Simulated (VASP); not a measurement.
# AlBAs2: structure and properties in VASP, part 2 of 2

What structure does AlBAs2 take at this level, and what are its properties? The cell is invented: it takes the structure of COD entry 9008833, BAs (space group 216 there), with some of its atoms replaced by other elements, volume scaled by an estimate. It may not be a known or stable phase. Left out of this account: 1 further run (core levels: core levels are not valid at this level).

VASP 6.6.1; LAK; plane waves and PAW (As, Al, B); invented cell.

So far, gap on the k-mesh (eV): step 2 (rough relaxation of the start cell) 1.25; step 3 (relaxing cell and atoms (LAK)) 1.26. The relaxed cell has a = 3.701, c = 5.450 Å (conventional setting).

### 6. Density of states (LAK) (continued)

The density of states has structure finer than the step of the table below, so its rows give means over 1 eV, whole bins alone (the curve runs from -12.0 to 7.58 eV). Peaks (eV: height): total -11.8: 3.39, -7.2: 3.49, 3.7: 3.83, 4.7: 3.86; As p -3.9: 0.864, -2.9: 0.947, -1.7: 0.885, -1.0: 0.713; B p -3.9: 0.362, -2.9: 0.392, 3.7: 0.342, 4.7: 0.430; As s -11.8: 1.75, -11.2: 1.68; As d 3.7: 0.212, 4.7: 0.246, 5.4: 0.178, 6.4: 0.153.

States under -12.0 eV and over 7.6 eV are left out. Table of density of states by energy, zero at the valence-band top; means over each step; values in states/eV/cell:

```
energy (eV)    total     As p      B p     As s     As d      B s     Al s
        -11     1.20  0.00415   0.0365    0.678   6.9e-4   0.0104   0.0128
        -10        0        0        0        0        0        0        0
         -9  0.00218   3.7e-4   8.0e-6   4.8e-5   1.8e-5   7.2e-4   1.6e-6
         -8    0.551   0.0939  0.00888   0.0349  0.00415    0.141  0.00412
         -7     1.35    0.245   0.0314   0.0773  0.00950    0.226   0.0710
         -6     1.08    0.226   0.0420   0.0483  0.00612   0.0329    0.128
         -5     1.09    0.263   0.0978   0.0409  0.00545   0.0203   0.0512
         -4     2.27    0.616    0.244   0.0398   0.0142   0.0171   0.0442
         -3     2.59    0.757    0.311   0.0303   0.0235   0.0130   0.0394
         -2     1.66    0.543    0.111   0.0155   0.0172  0.00693   0.0125
         -1     1.32    0.499   0.0474  0.00768   0.0141  0.00281  0.00515
          0    0.116   0.0481  0.00478   3.4e-4  0.00138   9.0e-5   1.8e-4
          1   0.0255   9.6e-4  0.00193  0.00240  0.00131  0.00325   4.3e-5
          2     1.45   0.0798    0.141    0.114   0.0755    0.123   0.0110
          3     1.60    0.113    0.142   0.0963   0.0867   0.0760   0.0506
          4     2.75    0.276    0.273    0.110    0.158   0.0739   0.0858
          5     2.78    0.336    0.284   0.0722    0.173   0.0326   0.0974
          6     1.93    0.270    0.178   0.0588    0.122   0.0283   0.0732
          7     1.83    0.264    0.152   0.0405    0.137   0.0343   0.0323
```

The gap on this mesh is 1.26 eV, over the 1.20 eV of the band run, since this mesh misses a band edge. In the top eV of the valence band the largest shares in the PAW spheres are As p 40 %. The rest lies in smaller channels or between the spheres.

### 7. Vibrations at Γ (LAK)

Zone-centre modes test whether the atoms sit at a minimum within this cell. IBRION = 6 takes the force constants from differences of forces between displaced cells, so the forces must be tight.

Input file INCAR:

```
SYSTEM = AlBAs2
PREC = Accurate
ENCUT = 420
EDIFF = 1E-08
NELM = 100
ISMEAR = -1
SIGMA = 0.05
LREAL = .FALSE.
ALGO = Normal
METAGGA = LAK
LASPH = .TRUE.
NBANDS = 14
LORBIT = 11
LWAVE = .FALSE.
LCHARG = .FALSE.
KPAR = 2
IBRION = 6
NFREE = 2
POTIM = 0.015
ISIF = 2
NSW = 1
```

Input file POSCAR:

```
AlBAs2
1.0
    3.7005641217      0.0000000000      0.0000000000
    0.0000000000      3.7005641217      0.0000000000
    0.0000000000      0.0000000000      5.4504905761
As Al B
2 1 1
Direct
    0.0000000000      0.5000000000      0.2859716471
    0.5000000000      0.0000000000      0.7140283529
    0.0000000000      0.0000000000      0.0000000000
    0.5000000000      0.5000000000      0.5000000000
```

Input file KPOINTS:

```
Automatic mesh
0
Gamma
7 7 5
0 0 0
```

The projector-augmented-wave data sets are As, Al and B (PBE family, release 64).

On the command line:

```sh
$ mpirun -np 2 vasp_std
```

Wall time 20 min (2 MPI ranks of AMD EPYC 7R43, shared host); peak memory 0.47 GiB.

The last energy, forces, stress and levels in OUTCAR belong to the last displaced cell, not to the cell of POSCAR.

This step gave:

```
bands                     : 14
irreducible k-points      : 30
pressure of the cell      : -0.009399 GPa
largest force of the cell : 0.007711 eV/Å
```

Transverse limit, no LO-TO splitting. The modes at Γ (shares of kinetic energy by element, %):

```
mode  frequency (cm⁻¹)  symmetry  As %  Al %  B %
   1              -0.3  acoustic    80    14    6
   2              -0.1  acoustic    80    14    6
   3              -0.1  acoustic    80    14    6
   4             143.3         E    84    12    4
   5             143.3         E    84    12    4
   6             266.8        A1   100     0    0
   7             380.5         E    25    71    5
   8             380.5         E    25    71    5
   9             440.0         B    16    84    0
  10             515.6         E    11     3   86
  11             515.6         E    11     3   86
  12             617.7         B     5     1   94
```

Displacements in mode 5 (143.3 cm⁻¹), the largest set to 1:
```
As1 -1.00  0.01  0.00
As2  0.81 -0.01  0.00
Al3  0.81  0.01  0.00
B4  -0.70  0.00  0.00
```

Displacements in mode 11 (515.6 cm⁻¹), the largest set to 1:
```
As1  0.12 -0.01  0.00
As2  0.07 -0.02  0.00
Al3 -0.12  0.02  0.00
B4  -1.00  0.20  0.00
```

The three acoustic modes lie within 0.3 cm⁻¹ of zero, and all others are real. By the characters of their eigenvectors the optical modes sort into (cm⁻¹) Raman active: E 143, A1 267, E 381, B 440, E 516, B 618; infrared active: E 143, E 381, B 440, E 516, B 618. In this point group the infrared-active B modes are B2 and the others B1.

### 8. Bands along the symmetry lines (LAK), changed input

Levels along the symmetry lines show where the bands peak and cross; KPOINTS_OPT computes them in the converged potential. Some settings are moved from the usual, to see what they do.

Input file INCAR:

```
SYSTEM = AlBAs2
PREC = Accurate
ENCUT = 800
EDIFF = 1E-06
NELM = 100
ISMEAR = 0
SIGMA = 0.5
LREAL = .FALSE.
ALGO = Normal
METAGGA = LAK
LASPH = .TRUE.
NBANDS = 22
LORBIT = 11
LWAVE = .FALSE.
LCHARG = .FALSE.
KPAR = 2
NELECT = 15.5
```

POSCAR is that of step 7.

KPOINTS is that of step 7.

Input file KPOINTS_OPT:

```
Line mode
16
Line-mode
Reciprocal
  0.00000000   0.00000000   0.00000000 GAMMA
  0.00000000   0.50000000   0.00000000 X

  0.00000000   0.50000000   0.00000000 X
  0.50000000   0.50000000   0.00000000 M

  0.50000000   0.50000000   0.00000000 M
  0.00000000   0.00000000   0.00000000 GAMMA

  0.00000000   0.00000000   0.00000000 GAMMA
  0.00000000   0.00000000   0.50000000 Z

  0.00000000   0.00000000   0.50000000 Z
  0.00000000   0.50000000   0.50000000 R

  0.00000000   0.50000000   0.50000000 R
  0.50000000   0.50000000   0.50000000 A

  0.50000000   0.50000000   0.50000000 A
  0.00000000   0.00000000   0.50000000 Z

  0.00000000   0.50000000   0.00000000 X
  0.00000000   0.50000000   0.50000000 R

  0.50000000   0.50000000   0.00000000 M
  0.50000000   0.50000000   0.50000000 A
```

On the command line:

```sh
$ mpirun -np 2 vasp_std
```

Run time: 9.7 min. Hardware: 2 MPI ranks; peak memory 0.58 GiB; 19 min of CPU time.

The run converged; its settings lie outside those of the reference runs, so its numbers are set aside.

Settings moved from the usual: ISMEAR = 0, SIGMA = 0.5, ENCUT = 800 and NELECT = 15.5.

NELECT differs from the neutral count, so the cell is charged against a uniform background: another system, not a numerical setting.

### 9. Summary of results

```json
{"relaxed volume": "18.66 Å³/atom", "relaxed conventional cell a, b, c": "3.701, 3.701, 5.450 Å", "space group after relaxing, within 0.02 Å": "P-4m2 (No. 115)", "band gap": "1.20 eV, indirect (least direct gap of that run 1.26 eV)", "gap among the points of the DOS mesh alone, an upper bound": "1.26 eV", "highest zone-centre mode": "618 cm⁻¹"}
```

In words: With LAK, AlBAs2 relaxes to 18.66 Å³/atom in space group P-4m2 (held by the symmetry of the run) and has an indirect gap of 1.20 eV. Bands along the symmetry lines (LAK): The path shows an indirect gap of 1.20 eV (valence top at Γ, conduction bottom at R). The least direct gap is 1.26 eV. Vibrations at Γ (LAK): The highest mode in this list at Γ, 617.7 cm⁻¹, is mostly motion of B (94 % of the kinetic energy). Semilocal functionals usually underestimate gaps. Spin-orbit coupling is left out; it would split some degenerate bands. Modes at Γ alone can't show that the crystal is stable at other wave vectors, and the LO-TO splitting is not included. No search among competing phases was made. All values are for a static lattice at zero temperature.

[Lines on the potential files, build, host, timing and source positions are cut from VASP's logs without a mark.]

[Logs are printed without paths, hosts, clocks, repeated set-up lines and the standing remarks that a program may print on its own settings, such as how far it seeks lower states.]

[Hosts, paths, dates, database ids (printed as entryN), source tags and the programs' standing remarks are cut or masked in the printed files.]

[A measured line is paired with the nearest computed mode of its activity, which favours agreement.]

[In band tables of VASP the shares of atoms and orbitals are scaled to a sum of 1 inside the atoms' spheres.]
